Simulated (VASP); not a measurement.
# HgPd (Pmmm) in VASP: notebook

Runs on HgPd. Level: r2SCAN. Tasks: single point.

All numbers are computed with VASP 6.6.1; they aren't measurements. Logs are shortened: lines on timing, memory, paths and dates and some standing lists are left out, and cuts for length are marked.

## 1. The cell of the first run

The structure is orthorhombic, space group Pmmm (No. 47). The conventional cell has a = 3.030 Å, b = 3.189 Å, c = 3.692 Å, α = 90.00°, β = 90.00°, γ = 90.00°. Hg (site symmetry mmm) has 8 Pd at 2.87 Å and 6 Hg at 3.03 to 3.69 Å within 3.8 Å. Pd (site symmetry mmm) has 8 Hg at 2.87 Å and 6 Pd at 3.03 to 3.69 Å within 3.8 Å.

## 2. Single point, r2SCAN (strain +0.0525 x Voigt [0, 1, 0, 0, 0, 0])

The input, POSCAR:

```
HgPd
1.0
    3.0299525574      0.0000000000      0.0000000000
    0.0000000000      3.1890250667      0.0000000000
    0.0000000000      0.0000000000      3.6920000000
Hg Pd
1 1
Direct
    0.0000000000      0.0000000000      0.0000000000
    0.5000000000      0.5000000000      0.5000000000
```

The input, INCAR.step1:

```
PREC = Accurate ; ENCUT = 520
ISMEAR = 0 ; SIGMA = 0.15
LREAL = F ; LASPH = T
NELM = 100 ; NBANDS = 18
GGA = PE ; ALGO = Normal
EDIFF = 1E-4 ; LWAVE = T
LCHARG = F
```

The input, INCAR.step2:

```
PREC = Accurate ; ENCUT = 520
EDIFF = 1E-6 ; ISMEAR = 0
SIGMA = 0.15 ; LREAL = F
LASPH = T ; NELM = 100
ALGO = Normal ; ISIF = 2
LWAVE = F ; LCHARG = F
METAGGA = R2SCAN ; LMIXTAU = T
NBANDS = 18 ; ISTART = 1
```

The input, KPOINTS:

```
regular mesh
0
Gamma
  16 16 14
```

Potentials or basis: VASP PAW PBE potentials, release 64 (Hg, Pd).

On the command line:

```bash
$ cat potpaw_PBE.64/Hg/POTCAR potpaw_PBE.64/Pd/POTCAR > POTCAR
$ cp INCAR.step1 INCAR
$ mpirun -np 1 vasp_std > vasp.out
$ cp INCAR.step2 INCAR
$ mpirun -np 1 vasp_std > vasp.out
```

OUTCAR:

```text
PREC = Accurate
   ENCUT = 520
   EDIFF = 1E-6
   ISMEAR = 0
   LREAL = F
   LASPH = T
   NELM = 100
   ISIF = 2
   METAGGA = R2SCAN
   ISTART = 1

 ion  position               nearest neighbor table
   1  0.000  0.000  0.000-   2 2.87   2 2.87   2 2.87   2 2.87   2 2.87   2 2.87   2 2.87   2 2.87

   2  0.500  0.500  0.500-   1 2.87   1 2.87   1 2.87   1 2.87   1 2.87   1 2.87   1 2.87   1 2.87

  LATTYP: Found a simple orthorhombic cell.
 ALAT       =     3.0299525574
 B/A-ratio  =     1.0525000000
 C/A-ratio  =     1.2185009270

  Lattice vectors:

 A1 = (   3.0299525574,   0.0000000000,   0.0000000000)
 A2 = (   0.0000000000,   3.1890250667,   0.0000000000)
 A3 = (   0.0000000000,   0.0000000000,   3.6920000000)

Analysis of symmetry for initial positions (statically):
=====================================================================
 Subroutine PRICEL returns:
 Original cell was already a primitive cell.

 Routine SETGRP: Setting up the symmetry group for a
 simple orthorhombic supercell.

 Subroutine GETGRP returns: Found  8 space group operations
 (whereof  8 operations were pure point group operations)
 out of a pool of  8 trial point group operations.

The static configuration has the point symmetry D_2h.

Analysis of symmetry for dynamics (positions and initial velocities):
=====================================================================
 Subroutine PRICEL returns:
 Original cell was already a primitive cell.

 Routine SETGRP: Setting up the symmetry group for a
 simple orthorhombic supercell.

 Subroutine GETGRP returns: Found  8 space group operations
 (whereof  8 operations were pure point group operations)
 out of a pool of  8 trial point group operations.

The dynamic configuration has the point symmetry D_2h.

 Subroutine INISYM returns: Found  8 space group operations
 (whereof  8 operations are pure point group operations),
 and found     1 'primitive' translations

----------------------------------------------------------------------------------------

                                     Primitive cell

  volume of cell :      35.6743

  direct lattice vectors                    reciprocal lattice vectors
     3.029952557  0.000000000  0.000000000     0.330038171  0.000000000  0.000000000
     0.000000000  3.189025067  0.000000000     0.000000000  0.313575459  0.000000000
     0.000000000  0.000000000  3.692000000     0.000000000  0.000000000  0.270855905

  length of vectors
     3.029952557  3.189025067  3.692000000     0.330038171  0.313575459  0.270855905

  position of ions in fractional coordinates (direct lattice)
     0.000000000  0.000000000  0.000000000
     0.500000000  0.500000000  0.500000000

  ion indices of the primitive-cell ions
   primitive index   ion index
                 1           1
                 2           2

----------------------------------------------------------------------------------------

 KPOINTS: regular mesh

Automatic generation of k-mesh.
 Grid dimensions read from file:
 generate k-points for:   16   16   14

 Generating k-lattice:

  Cartesian coordinates                     Fractional coordinates (reciprocal lattice)
     0.020627386  0.000000000  0.000000000     0.062500000  0.000000000  0.000000000
     0.000000000  0.019598466  0.000000000     0.000000000  0.062500000  0.000000000
     0.000000000  0.000000000  0.019346850     0.000000000  0.000000000  0.071428571

  Length of vectors
     0.020627386  0.019598466  0.019346850

  Shift w.r.t. Gamma in fractional coordinates (k-lattice)
     0.000000000  0.000000000  0.000000000

 Subroutine IBZKPT returns following result:
 ===========================================

 Found    648 irreducible k-points:

 Following reciprocal coordinates:
            Coordinates               Weight
  0.000000  0.000000  0.000000      1.000000
  0.062500  0.000000  0.000000      2.000000
  0.125000  0.000000  0.000000      2.000000
  0.187500  0.000000  0.000000      2.000000
  0.250000  0.000000  0.000000      2.000000
  0.312500  0.000000  0.000000      2.000000
[... 16 lines left out ...]
  0.250000  0.125000  0.000000      4.000000
  0.312500  0.125000  0.000000      4.000000
 [... further k-points ...]
   k-points           NKPTS =    648   k-points in BZ     NKDIM =    648   number of bands    NBANDS=     18
   number of dos      NEDOS =    301   number of ions     NIONS =      2
   total plane-waves  NPLWV =  16128
   dimension x,y,z NGX =    24 NGY =   24 NGZ =   28
   dimension x,y,z NGXF=    48 NGYF=   48 NGZF=   56
   ions per type =               1   1
   NGX,Y,Z   is equivalent  to a cutoff of  13.17, 12.51, 12.61 a.u.
   NGXF,Y,Z  is equivalent  to a cutoff of  26.34, 25.02, 25.22 a.u.
 SYSTEM =  unknown system
   PREC   = accura    normal or accurate (medium, high low for compatibility)
   ISTART =      1    job   : 0-new  1-cont  2-samecut
   ICHARG =      0    charge: 1-file 2-atom 10-const
   ISPIN  =      1    spin polarized calculation?
   LNONCOLLINEAR =      F non collinear calculations
   LSORBIT =      F    spin-orbit coupling
   LASPH  =      T    aspherical Exc in radial PAW
   ENCUT  =  520.0 eV  38.22 Ry    6.18 a.u.   5.63  5.93  6.86*2*pi/ulx,y,z
   NELM   =    100;   NELMIN=  2; NELMDL=  0     # of ELM steps
   EDIFF  = 0.1E-05   stopping-criterion for ELM
   LREAL  =      F    real-space projection
   EDIFFG = 0.1E-04   stopping-criterion for IOM
   NSW    =      0    number of steps for IOM
   IBRION =     -1    ionic relax: 0-MD 1-quasi-New 2-CG
   NFREE  =      0    steps in history (QN), initial steepest desc. (CG)
   ISIF   =      2    stress and relaxation
   ISYM   =      2    0-nonsym 1-usesym 2-fastsym
   POTIM  = 0.5000    time-step for ionic-motion
   TEBEG  =    0.0;   TEEND  =   0.0 temperature during run
   PSTRESS=    0.0 pullay stress
   NELECT =      22.0000    total number of electrons
   NUPDOWN=      -1.0000    fix difference up-down
   EMIN   =  10.00;   EMAX   =-10.00  energy-range for DOS
   EFERMI =   0.00;   METHOD = LEGACY
   ISMEAR =     0;   SIGMA  =   0.15  broadening in eV -4-tet -1-fermi 0-gaus
   EFERMI_NEDOS =   21; number of points for ismear=-14 and -15
   IALGO  =     38    algorithm
   IMIX   =      4    mixing-type and parameters
     AMIX     =   0.40;   BMIX     =  1.00
     AMIX_MAG =   1.60;   BMIX_MAG =  1.00
  volume/ion in A,a.u.               =      17.84       120.37
  Fermi-wavevector in a.u.,A,eV,Ry     =   1.393469  2.633274 26.419184  1.941755
  Thomas-Fermi vector in A             =   2.517112
   LORBIT       =      0    0 simple, 1 ext, 2 COOP (PROOUT), +10 PAW based schemes
   METAGGA = R2SCAN    functional components
   LHFCALC =     F    Hartree Fock is set to
   AEXX    =    0.0000 exact exchange contribution
   IVDW    =     0    specifies the selected vdW correction
   LEPSILON=     F    determine dielectric tensor
   LRPA    =     F    only Hartree local field effects (RPA)
 non-spin polarized calculation
 Gauss-broadening in eV      SIGMA  =   0.15
  energy-cutoff  :      520.00
  volume of cell :       35.67
 maximum number of plane-waves:       988
 NGX is ok and might be reduce to    24
   NGX = 11   NGY = 11   NGZ = 13

 number of electron      21.9999998 magnetization

 Free energy of the ion-electron system (eV)
  ---------------------------------------------------
  ext. energy  EPLUGINS =         0.00000000
  ---------------------------------------------------
  free energy    TOTEN  =       -72.69526792 eV

  energy without entropy =      -72.68838051  energy(sigma->0) =      -72.69182421

 E-fermi :   6.2745     XC(G=0): -13.0592

 val. band max:        6.2730038011   @ k =   0.0000   0.2500   0.3571
 cond. band min:       6.2780190542   @ k =   0.0000   0.4375   0.2143
 fundamental gap:      0.0050152531
 Fermi energy:         6.2745446977

 k-point     1 :       0.0000    0.0000    0.0000
  band No.  band energies     occupation
      1      -3.2845      2.00000
      2      -2.4554      2.00000
      3      -2.1482      2.00000
      4      -1.1270      2.00000
      5      -0.9263      2.00000
      6      -0.6446      2.00000
[... 10 lines left out ...]
     17      22.6789      0.00000
     18      22.6875      0.00000

 k-point     2 :       0.0625    0.0000    0.0000
  band No.  band energies     occupation
      1      -3.1948      2.00000
      2      -2.4197      2.00000
      3      -2.1254      2.00000
      4      -1.1152      2.00000
      5      -0.9545      2.00000
      6      -0.6706      2.00000
[... 10 lines left out ...]
     17      22.7745      0.00000
     18      23.1854      0.00000

 k-point     3 :       0.1250    0.0000    0.0000
  band No.  band energies     occupation
      1      -2.9375      2.00000
      2      -2.3100      2.00000
      3      -2.0574      2.00000
      4      -1.0811      2.00000
      5      -1.0341      2.00000
      6      -0.7440      2.00000
[... 10 lines left out ...]
     17      23.0211      0.00000
     18      24.4347      0.00000

 k-point     4 :       0.1875    0.0000    0.0000
  band No.  band energies     occupation
      1      -2.5765      2.00000
      2      -2.0910      2.00000
      3      -1.9415      2.00000
      4      -1.1509      2.00000
      5      -1.0291      2.00000
      6      -0.8518      2.00000
[... 375 lines left out ...]
      4      -1.2310      2.00000
      5      -1.0387      2.00000
      6      -0.8923      2.00000
[... 10 lines left out ...]
     17      23.2502      0.00000
     18      23.5040      0.00000

 k-point    23 :       0.2500    0.1250    0.0000
  band No.  band energies     occupation
      1      -2.0324      2.00000
      2      -1.7864      2.00000
      3      -1.5878      2.00000
      4      -1.3400      2.00000
      5      -1.0432      2.00000
      6      -0.9196      2.00000
[... 10 lines left out ...]
     17      22.8888      0.00000
     18      22.9672      0.00000

 k-point    24 :       0.3125    0.1250    0.0000
  band No.  band energies     occupation
      1      -1.8886      2.00000
      2      -1.6581      2.00000
      3      -1.4672      2.00000
      4      -1.3696      2.00000
      5      -1.0264      2.00000
      6      -0.4959      2.00000
[... 10 lines left out ...]
     17      21.5880      0.00000
     18      21.7865      0.00000

 [... further k-points ...]

------------------------ aborting loop because EDIFF is reached ----------------------------------------

  FORCE on cell =-STRESS in cart. coord.  units (eV):
  Direction    XX          YY          ZZ          XY          YZ          ZX
  --------------------------------------------------------------------------------------
  -------------------------------------------------------------------------------------
  Total       -0.0316030     -0.4463477     -0.2166313     -0.0000000      0.0000000      0.0000000
  in kB       -1.4193304    -20.0460332     -9.7291824     -0.0000000      0.0000000      0.0000000
  external PRESSURE =     -10.3981820 kB  Pullay stress =       0.0000000 kB

 VOLUME and BASIS-vectors are now :
 -----------------------------------------------------------------------------
  energy-cutoff  :      520.00
  volume of cell :       35.67
      direct lattice vectors                 reciprocal lattice vectors
     3.029952557  0.000000000  0.000000000     0.330038171  0.000000000  0.000000000
     0.000000000  3.189025067  0.000000000     0.000000000  0.313575459  0.000000000
     0.000000000  0.000000000  3.692000000     0.000000000  0.000000000  0.270855905

 POSITION                                       TOTAL-FORCE (eV/Angst)
 -----------------------------------------------------------------------------------
      0.00000      0.00000      0.00000         0.000000      0.000000      0.000000
      1.51498      1.59451      1.84600         0.000000      0.000000      0.000000
 -----------------------------------------------------------------------------------
    total drift:                                0.000000      0.000000     -0.000000

  FREE ENERGIE OF THE ION-ELECTRON SYSTEM (eV)
  ---------------------------------------------------
  free  energy   TOTEN  =       -72.6952679161 eV

  energy  without entropy=      -72.6883805116  energy(sigma->0) =      -72.69182421
```

Run time: 4.8 min. Hardware: 1 thread of Intel Xeon 6975P-C (Granite Rapids), shared host; peak memory 0.52 GiB.

What came out:

- Free energy: -72.6953 eV
- Pressure: -1.0 GPa
- Band gap on the k mesh: zero (bands 11 and 12 overlap by 3.59 eV)

Caveat: the cell differs from its parent crystal (strain +0.0525 x Voigt [0, 1, 0, 0, 0, 0]); the PAW data sets were made with another functional, which shifts forces and pressure a little; spin-orbit coupling is left out, which moves the levels of the heavy elements.

## 3. Single point, r2SCAN (strain -0.0300 x Voigt [0, 1, 0, 0, 0, 0])

POSCAR, as its differences from that of step 2:

```diff
@@ -3,3 +3,3 @@
     3.0299525574      0.0000000000      0.0000000000
-    0.0000000000      3.1890250667      0.0000000000
+    0.0000000000      2.9390539807      0.0000000000
     0.0000000000      0.0000000000      3.6920000000
```

The input, INCAR.step1:

```
SYSTEM = HgPd
PREC = Accurate
ENCUT = 520
ISMEAR = 0
SIGMA = 0.15
LREAL = .False.
LASPH = .True.
NELM = 80
NBANDS = 18
GGA = PE
ALGO = Normal
EDIFF = 1E-4
LWAVE = .True.
LCHARG = .False.
```

The input, INCAR.step2:

```
SYSTEM = HgPd
PREC = Accurate
ENCUT = 520
EDIFF = 1E-6
ISMEAR = 0
SIGMA = 0.15
LREAL = .False.
LASPH = .True.
NELM = 80
ALGO = Normal
ISIF = 2
LWAVE = .False.
LCHARG = .False.
METAGGA = R2SCAN
LMIXTAU = .True.
NBANDS = 18
ISTART = 1
```

The input, KPOINTS:

```
Automatic mesh
0
Gamma
  16 16 14
  0 0 0
```

Potentials or basis: VASP PAW PBE potentials, release 64 (Hg, Pd).

On the command line:

```bash
$ cat potpaw_PBE.64/Hg/POTCAR potpaw_PBE.64/Pd/POTCAR > POTCAR
$ cp INCAR.step1 INCAR
$ mpirun -np 1 vasp_std > vasp.out
$ cp INCAR.step2 INCAR
$ mpirun -np 1 vasp_std > vasp.out
```

Run time: 12 min. Hardware: 1 thread of Intel Xeon 8259CL, shared host; peak memory 0.49 GiB.

The run converged. Its results:

```
Free energy            : -72.6193 eV
Pressure               : 11.6 GPa
Band gap on the k mesh : zero (bands 11 and 12 overlap by 4.34 eV)
```

Stress tensor (GPa, compression positive):
```
 9.92  0.00  0.00
 0.00 13.21  0.00
 0.00  0.00 11.53
```

Levels at points of the mesh, in eV from the Fermi level:
```tsv
k point	band 7	band 8	band 9	band 10	band 11	band 12	band 13	band 14	band 15	band 16
(0.00, 0.00, 0.00)	-3.73	-3.03	-1.70	-1.66	-1.54	2.65	8.33	8.95	9.44	15.90
(0.50, 0.00, 0.00)	-4.05	-3.88	-3.85	-2.59	-2.11	0.08	10.39	10.50	11.52	11.86
(0.00, 0.50, 0.00)	-3.88	-3.74	-3.56	-2.82	-2.22	0.46	10.58	10.86	11.87	11.94
(0.50, 0.50, 0.00)	-1.97	-1.90	-1.82	-0.91	-0.07	0.05	3.52	7.05	10.79	11.57
(0.00, 0.00, 0.50)	-5.81	-4.18	-2.70	-2.51	-2.14	-1.72	13.22	14.25	14.97	15.07
(0.50, 0.00, 0.50)	-3.46	-1.85	-1.66	-1.65	-1.62	-1.01	2.01	4.70	14.82	15.19
(0.00, 0.50, 0.50)	-3.25	-1.98	-1.69	-1.51	-1.46	-0.73	2.24	5.13	14.27	14.74
(0.50, 0.50, 0.50)	-4.48	-4.40	-1.93	-0.91	1.84	5.61	5.92	6.83	6.97	7.81
```

Caveat: the cell differs from its parent crystal (strain -0.0300 x Voigt [0, 1, 0, 0, 0, 0]); the cell stands under pressure; the PAW data sets were made with another functional, which shifts forces and pressure a little; spin-orbit coupling is left out, which moves the levels of the heavy elements.

## 4. Single point, r2SCAN (strain -0.0150 x Voigt [0, 1, 0, 0, 0, 0])

POSCAR, as its differences from that of step 3:

```diff
@@ -3,3 +3,3 @@
     3.0299525574      0.0000000000      0.0000000000
-    0.0000000000      2.9390539807      0.0000000000
+    0.0000000000      2.9845032690      0.0000000000
     0.0000000000      0.0000000000      3.6920000000
```

The input, INCAR.step1:

```
SYSTEM = HgPd
ALGO = Normal
EDIFF = 1E-4
ENCUT = 520
GGA = PE
ISMEAR = 0
LASPH = .TRUE.
LCHARG = .FALSE.
LREAL = .FALSE.
LWAVE = .TRUE.
NBANDS = 18
NELM = 100
PREC = Accurate
SIGMA = 0.15
```

The input, INCAR.step2:

```
SYSTEM = HgPd
ALGO = Normal
EDIFF = 1E-6
ENCUT = 520
ISIF = 2
ISMEAR = 0
ISTART = 1
LASPH = .TRUE.
LCHARG = .FALSE.
LMIXTAU = .TRUE.
LREAL = .FALSE.
LWAVE = .FALSE.
METAGGA = R2SCAN
NBANDS = 18
NELM = 100
PREC = Accurate
SIGMA = 0.15
```

The input, KPOINTS:

```
k-points
0
G
  16 16 14
  0 0 0
```

On the command line:

```bash
$ cat potpaw_PBE.64/Hg/POTCAR potpaw_PBE.64/Pd/POTCAR > POTCAR
$ cp INCAR.step1 INCAR
$ mpirun -np 1 vasp_std > vasp.out
$ cp INCAR.step2 INCAR
$ mpirun -np 1 vasp_std > vasp.out
```

Wall time 13 min (1 thread of Intel Xeon 8259CL, shared host); peak memory 0.49 GiB.

Results (log left out):

- Free energy: -72.6548 eV
- Pressure: 8.6 GPa
- Band gap on the k mesh: zero (bands 11 and 12 overlap by 4.17 eV)

Stress tensor (GPa, compression positive):
```
7.76 0.00 0.00
0.00 9.19 0.00
0.00 0.00 8.99
```

Levels at points of the mesh, in eV from the Fermi level:
```tsv
k point	band 7	band 8	band 9	band 10	band 11	band 12	band 13	band 14	band 15	band 16
(0.00, 0.00, 0.00)	-3.65	-3.00	-1.70	-1.68	-1.56	2.76	8.44	8.91	8.99	15.75
(0.50, 0.00, 0.00)	-3.98	-3.77	-3.77	-2.63	-2.12	0.12	10.42	10.52	11.55	11.85
(0.00, 0.50, 0.00)	-3.78	-3.74	-3.70	-2.74	-2.18	0.30	10.50	10.69	11.72	11.88
(0.50, 0.50, 0.00)	-1.98	-1.88	-1.84	-0.95	-0.05	0.01	3.36	6.84	10.75	11.56
(0.00, 0.00, 0.50)	-5.71	-4.10	-2.64	-2.54	-2.07	-1.73	13.29	13.79	14.95	15.02
(0.50, 0.00, 0.50)	-3.34	-1.87	-1.66	-1.58	-1.55	-0.90	1.99	4.69	14.59	14.97
(0.00, 0.50, 0.50)	-3.23	-1.93	-1.68	-1.51	-1.48	-0.77	2.10	4.90	14.32	14.74
(0.50, 0.50, 0.50)	-4.39	-4.35	-1.90	-0.95	1.70	5.64	5.79	6.78	6.85	7.64
```

Caveat: the cell differs from its parent crystal (strain -0.0150 x Voigt [0, 1, 0, 0, 0, 0]); the cell stands under pressure; the PAW data sets were made with another functional, which shifts forces and pressure a little; spin-orbit coupling is left out, which moves the levels of the heavy elements.

## 5. The runs side by side

| cell | gap on the mesh (eV) | pressure (GPa) |
| --- | --- | --- |
| a = 3.030, b = 3.189, c = 3.692 Å, 2 atoms | none | -1.0 |
| a = 3.030, b = 2.939, c = 3.692 Å, 2 atoms | none | 11.6 |
| a = 3.030, b = 2.985, c = 3.692 Å, 2 atoms | none | 8.6 |

Alike in all rows: task single point; level r2SCAN; potentials or basis VASP PAW PBE potentials, release 64 (Hg, Pd); no spin polarisation; k mesh 16 × 16 × 14; cutoff (eV) 520; smearing gaussian 0.15 eV.

Caveats: the PAW data sets were made with another functional, which shifts forces and pressure a little; spin-orbit coupling is left out, which moves the levels of the heavy elements; the cell stands under pressure (at least some runs).

Absolute energies hang on the potentials; compare differences alone.
